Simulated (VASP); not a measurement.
# ScAg3 (Fm-3m) in VASP: a series of runs

ScAg3 is run at these levels: PBEsol; tasks: single point.

Program: VASP 6.6.1. These are calculated values, not measurements. Logs are shortened: lines on timing, memory, paths and dates and some standing lists are left out, and cuts for length are marked.

**1. The cell of the first run**

Symmetry: Fm-3m, No. 225, cubic system. The conventional cell has a = 6.640 Å, b = 6.640 Å, c = 6.640 Å, α = 90.00°, β = 90.00°, γ = 90.00°. Within 3.8 Å of Sc (site symmetry m-3m) lie 14 Ag at 2.88 to 3.32 Å. Within 3.8 Å of Ag (site symmetry -43m) lie 4 Sc at 2.88 Å and 10 Ag at 2.88 to 3.32 Å. Ag (site symmetry m-3m) has 8 Ag at 2.88 Å and 6 Sc at 3.32 Å within 3.8 Å.

**2. Single point, PBEsol**

Contents of INCAR:

```
SYSTEM = ScAg3
ALGO = Normal
EDIFF = 1E-6
ENCUT = 500
GGA = PS
GGA_COMPAT = .False.
ISIF = 2
ISMEAR = 0
LASPH = .True.
LCHARG = .False.
LREAL = .False.
LWAVE = .False.
NBANDS = 30
NELM = 120
PREC = Accurate
SIGMA = 0.3
```

Contents of KPOINTS:

```
k-points
0
Gamma
  6 6 6
  0 0 0
```

Contents of POSCAR:

```
ScAg3
1.0
    0.0000000000      3.3198800000      3.3198800000
    3.3198800000      0.0000000000      3.3198800000
    3.3198800000      3.3198800000      0.0000000000
Sc Ag
1 3
Direct
    0.0000000000      0.0000000000      0.0000000000
    0.2500000000      0.2500000000      0.2500000000
    0.7500000000      0.7500000000      0.7500000000
    0.5000000000      0.5000000000      0.5000000000
```

Potentials or basis: VASP PAW PBE potentials, release 64 (Sc_sv, Ag).

The run is started by

```bash
$ cat potpaw_PBE.64/Sc_sv/POTCAR potpaw_PBE.64/Ag/POTCAR > POTCAR
$ mpirun -np 1 vasp_std > vasp.out
```

OUTCAR:

```text
SYSTEM = ScAg3
   EDIFF = 1E-6
   ENCUT = 500
   GGA = PS
   ISIF = 2
   ISMEAR = 0
   LASPH = .True.
   LREAL = .False.
   NELM = 120
   PREC = Accurate

 ion  position               nearest neighbor table
   1  0.000  0.000  0.000-   2 2.88   3 2.88   3 2.88   3 2.88   3 2.88   2 2.88   2 2.88   2 2.88
                             4 3.32   4 3.32   4 3.32   4 3.32   4 3.32   4 3.32
   2  0.250  0.250  0.250-   1 2.88   4 2.88   1 2.88   1 2.88   1 2.88   4 2.88   4 2.88   4 2.88
                             3 3.32   3 3.32   3 3.32   3 3.32   3 3.32   3 3.32
   3  0.750  0.750  0.750-   1 2.88   4 2.88   4 2.88   4 2.88   4 2.88   1 2.88   1 2.88   1 2.88
                             2 3.32   2 3.32   2 3.32   2 3.32   2 3.32   2 3.32
   4  0.500  0.500  0.500-   2 2.88   3 2.88   2 2.88   2 2.88   2 2.88   3 2.88   3 2.88   3 2.88
                             1 3.32   1 3.32   1 3.32   1 3.32   1 3.32   1 3.32

  LATTYP: Found a face centered cubic cell.
 ALAT       =     6.6397600000

  Lattice vectors:

 A1 = (   0.0000000000,   3.3198800000,   3.3198800000)
 A2 = (   3.3198800000,   0.0000000000,   3.3198800000)
 A3 = (   3.3198800000,   3.3198800000,   0.0000000000)

Analysis of symmetry for initial positions (statically):
=====================================================================
 Subroutine PRICEL returns:
 Original cell was already a primitive cell.

 Routine SETGRP: Setting up the symmetry group for a
 face centered cubic supercell.

 Subroutine GETGRP returns: Found 48 space group operations
 (whereof 48 operations were pure point group operations)
 out of a pool of 48 trial point group operations.

The static configuration has the point symmetry O_h .

Analysis of symmetry for dynamics (positions and initial velocities):
=====================================================================
 Subroutine PRICEL returns:
 Original cell was already a primitive cell.

 Routine SETGRP: Setting up the symmetry group for a
 face centered cubic supercell.

 Subroutine GETGRP returns: Found 48 space group operations
 (whereof 48 operations were pure point group operations)
 out of a pool of 48 trial point group operations.

The dynamic configuration has the point symmetry O_h .

 Subroutine INISYM returns: Found 48 space group operations
 (whereof 48 operations are pure point group operations),
 and found     1 'primitive' translations

----------------------------------------------------------------------------------------

                                     Primitive cell

  volume of cell :      73.1808

  direct lattice vectors                    reciprocal lattice vectors
     0.000000000  3.319880000  3.319880000    -0.150607853  0.150607853  0.150607853
     3.319880000  0.000000000  3.319880000     0.150607853 -0.150607853  0.150607853
     3.319880000  3.319880000  0.000000000     0.150607853  0.150607853 -0.150607853

  length of vectors
     4.695019321  4.695019321  4.695019321     0.260860454  0.260860454  0.260860454

  position of ions in fractional coordinates (direct lattice)
     0.000000000  0.000000000  0.000000000
     0.250000000  0.250000000  0.250000000
     0.750000000  0.750000000  0.750000000
     0.500000000  0.500000000  0.500000000

  ion indices of the primitive-cell ions
   primitive index   ion index
                 1           1
                 2           2
                 3           3
                 4           4

----------------------------------------------------------------------------------------

 KPOINTS: k-points

Automatic generation of k-mesh.
 Grid dimensions read from file:
 generate k-points for:    6    6    6

 Generating k-lattice:

  Cartesian coordinates                     Fractional coordinates (reciprocal lattice)
    -0.025101309  0.025101309  0.025101309     0.166666667  0.000000000  0.000000000
     0.025101309 -0.025101309  0.025101309     0.000000000  0.166666667  0.000000000
     0.025101309  0.025101309 -0.025101309     0.000000000  0.000000000  0.166666667

  Length of vectors
     0.043476742  0.043476742  0.043476742

  Shift w.r.t. Gamma in fractional coordinates (k-lattice)
     0.000000000  0.000000000  0.000000000

 Subroutine IBZKPT returns following result:
 ===========================================

 Found     16 irreducible k-points:

 Following reciprocal coordinates:
            Coordinates               Weight
  0.000000  0.000000  0.000000      1.000000
  0.166667  0.000000  0.000000      8.000000
  0.333333  0.000000  0.000000      8.000000
  0.500000  0.000000  0.000000      4.000000
  0.166667  0.166667  0.000000      6.000000
  0.333333  0.166667  0.000000     24.000000
[... 8 lines left out ...]
 -0.333333  0.333333  0.166667     24.000000
 -0.333333  0.500000  0.166667     12.000000
   k-points           NKPTS =     16   k-points in BZ     NKDIM =     16   number of bands    NBANDS=     30
   number of dos      NEDOS =    301   number of ions     NIONS =      4
   total plane-waves  NPLWV =  46656
   dimension x,y,z NGX =    36 NGY =   36 NGZ =   36
   dimension x,y,z NGXF=    72 NGYF=   72 NGZF=   72
   ions per type =               1   3
   NGX,Y,Z   is equivalent  to a cutoff of  12.75, 12.75, 12.75 a.u.
   NGXF,Y,Z  is equivalent  to a cutoff of  25.49, 25.49, 25.49 a.u.
 SYSTEM =  ScAg3
   PREC   = accura    normal or accurate (medium, high low for compatibility)
   ISTART =      0    job   : 0-new  1-cont  2-samecut
   ICHARG =      2    charge: 1-file 2-atom 10-const
   ISPIN  =      1    spin polarized calculation?
   LNONCOLLINEAR =      F non collinear calculations
   LSORBIT =      F    spin-orbit coupling
   LASPH  =      T    aspherical Exc in radial PAW
   ENCUT  =  500.0 eV  36.75 Ry    6.06 a.u.   8.56  8.56  8.56*2*pi/ulx,y,z
   NELM   =    120;   NELMIN=  2; NELMDL= -5     # of ELM steps
   EDIFF  = 0.1E-05   stopping-criterion for ELM
   LREAL  =      F    real-space projection
   EDIFFG = 0.1E-04   stopping-criterion for IOM
   NSW    =      0    number of steps for IOM
   IBRION =     -1    ionic relax: 0-MD 1-quasi-New 2-CG
   NFREE  =      0    steps in history (QN), initial steepest desc. (CG)
   ISIF   =      2    stress and relaxation
   ISYM   =      2    0-nonsym 1-usesym 2-fastsym
   POTIM  = 0.5000    time-step for ionic-motion
   TEBEG  =    0.0;   TEEND  =   0.0 temperature during run
   PSTRESS=    0.0 pullay stress
   NELECT =      44.0000    total number of electrons
   NUPDOWN=      -1.0000    fix difference up-down
   EMIN   =  10.00;   EMAX   =-10.00  energy-range for DOS
   EFERMI =   0.00;   METHOD = LEGACY
   ISMEAR =     0;   SIGMA  =   0.30  broadening in eV -4-tet -1-fermi 0-gaus
   EFERMI_NEDOS =   21; number of points for ismear=-14 and -15
   IALGO  =     38    algorithm
   IMIX   =      4    mixing-type and parameters
     AMIX     =   0.40;   BMIX     =  1.00
     AMIX_MAG =   1.60;   BMIX_MAG =  1.00
  volume/ion in A,a.u.               =      18.30       123.46
  Fermi-wavevector in a.u.,A,eV,Ry     =   1.381741  2.611112 25.976358  1.909208
  Thomas-Fermi vector in A             =   2.506497
   LORBIT       =      0    0 simple, 1 ext, 2 COOP (PROOUT), +10 PAW based schemes
   GGA     = PS    functional components
   LHFCALC =     F    Hartree Fock is set to
   AEXX    =    0.0000 exact exchange contribution
   IVDW    =     0    specifies the selected vdW correction
   LEPSILON=     F    determine dielectric tensor
   LRPA    =     F    only Hartree local field effects (RPA)
 non-spin polarized calculation
 Gauss-broadening in eV      SIGMA  =   0.30
  energy-cutoff  :      500.00
  volume of cell :       73.18
 maximum number of plane-waves:      1874
 NGX is ok and might be reduce to    36
   NGX = 17   NGY = 17   NGZ = 17

 number of electron      44.0000015 magnetization

 Free energy of the ion-electron system (eV)
  ---------------------------------------------------
  ext. energy  EPLUGINS =         0.00000000
  ---------------------------------------------------
  free energy    TOTEN  =       -17.37357354 eV

  energy without entropy =      -17.25199622  energy(sigma->0) =      -17.31278488

 E-fermi :   7.2860     XC(G=0): -11.8397

 val. band max:        7.2728004041   @ k =   0.3333   0.3333   0.0000
 cond. band min:       7.2966838620   @ k =   0.5000   0.3333   0.0000
 fundamental gap:      0.0238834580
 Fermi energy:         7.2859823732

 k-point     1 :       0.0000    0.0000    0.0000
  band No.  band energies     occupation
      1     -42.6071      2.00000
      2     -21.3200      2.00000
      3     -21.3200      2.00000
      4     -21.3200      2.00000
      5      -0.1142      2.00000
      6       1.1936      2.00000
[... 22 lines left out ...]
     29      13.0325      0.00000
     30      14.0325      0.00000

 k-point     2 :       0.1667    0.0000    0.0000
  band No.  band energies     occupation
      1     -42.6070      2.00000
      2     -21.3218      2.00000
      3     -21.3202      2.00000
      4     -21.3202      2.00000
      5       0.2111      2.00000
      6       1.3189      2.00000
[... 22 lines left out ...]
     29      13.0137      0.00000
     30      13.5474      0.00000

 k-point     3 :       0.3333    0.0000    0.0000
  band No.  band energies     occupation
      1     -42.6067      2.00000
      2     -21.3253      2.00000
      3     -21.3205      2.00000
      4     -21.3205      2.00000
      5       1.0439      2.00000
      6       1.6337      2.00000
[... 22 lines left out ...]
     29      12.5652      0.00000
     30      13.4168      0.00000

 k-point     4 :       0.5000    0.0000    0.0000
  band No.  band energies     occupation
      1     -42.6066      2.00000
      2     -21.3270      2.00000
      3     -21.3206      2.00000
      4     -21.3206      2.00000
      5       1.6664      2.00000
      6       1.8057      2.00000
[... 22 lines left out ...]
     29      12.2497      0.00000
     30      13.3916      0.00000

 k-point     5 :       0.1667    0.1667    0.0000
  band No.  band energies     occupation
      1     -42.6069      2.00000
      2     -21.3222      2.00000
      3     -21.3203      2.00000
      4     -21.3203      2.00000
      5       0.3185      2.00000
      6       1.3315      2.00000
[... 22 lines left out ...]
     29      12.3321      0.00000
     30      12.9674      0.00000
[... 262 lines left out ...]
     29      12.4564      0.00000
     30      12.9075      0.00000

 k-point    14 :       0.5000    0.3333    0.1667
  band No.  band energies     occupation
      1     -42.6066      2.00000
      2     -21.3254      2.00000
      3     -21.3221      2.00000
      4     -21.3209      2.00000
      5       1.3751      2.00000
      6       1.4274      2.00000
[... 22 lines left out ...]
     29      13.6159      0.00000
     30      13.7309      0.00000

 k-point    15 :      -0.3333    0.3333    0.1667
  band No.  band energies     occupation
      1     -42.6065      2.00000
      2     -21.3251      2.00000
      3     -21.3234      2.00000
      4     -21.3211      2.00000
      5       1.4579      2.00000
      6       1.5046      2.00000
[... 22 lines left out ...]
     29      13.5135      0.00000
     30      14.4906      0.00000

 k-point    16 :      -0.3333    0.5000    0.1667
  band No.  band energies     occupation
      1     -42.6065      2.00000
      2     -21.3259      2.00000
      3     -21.3227      2.00000
      4     -21.3214      2.00000
      5       1.3000      2.00000
      6       1.3422      2.00000
[... 22 lines left out ...]
     29      13.7358      0.00000
     30      13.7828      0.00000

------------------------ aborting loop because EDIFF is reached ----------------------------------------

  FORCE on cell =-STRESS in cart. coord.  units (eV):
  Direction    XX          YY          ZZ          XY          YZ          ZX
  --------------------------------------------------------------------------------------
  -------------------------------------------------------------------------------------
  Total       -1.4553398     -1.4553398     -1.4553398      0.0000000      0.0000000     -0.0000000
  in kB      -31.8623515    -31.8623515    -31.8623515      0.0000000      0.0000000     -0.0000000
  external PRESSURE =     -31.8623515 kB  Pullay stress =       0.0000000 kB

 VOLUME and BASIS-vectors are now :
 -----------------------------------------------------------------------------
  energy-cutoff  :      500.00
  volume of cell :       73.18
      direct lattice vectors                 reciprocal lattice vectors
     0.000000000  3.319880000  3.319880000    -0.150607853  0.150607853  0.150607853
     3.319880000  0.000000000  3.319880000     0.150607853 -0.150607853  0.150607853
     3.319880000  3.319880000  0.000000000     0.150607853  0.150607853 -0.150607853

 POSITION                                       TOTAL-FORCE (eV/Angst)
 -----------------------------------------------------------------------------------
      0.00000      0.00000      0.00000         0.000000      0.000000      0.000000
      1.65994      1.65994      1.65994        -0.000000     -0.000000     -0.000000
      4.97982      4.97982      4.97982         0.000000      0.000000      0.000000
      3.31988      3.31988      3.31988         0.000000      0.000000      0.000000
 -----------------------------------------------------------------------------------
    total drift:                                0.000000      0.000000      0.000000

  FREE ENERGIE OF THE ION-ELECTRON SYSTEM (eV)
  ---------------------------------------------------
  free  energy   TOTEN  =       -17.3735735420 eV

  energy  without entropy=      -17.2519962220  energy(sigma->0) =      -17.31278488
```

It took 73 s on 1 thread of Intel Xeon 8259CL, shared host; peak memory 0.21 GiB.

What came out:

```yaml
Free_energy: -17.3736 eV
Pressure: -3.2 GPa
Band_gap_on_the_k_mesh: zero (band 22 reaches 7.92 eV, above the bottom of band 23 at 6.24 eV)
```

Caveat: the PAW data sets were made with another functional, which shifts forces and pressure a little.

[end of part 1 of 2]
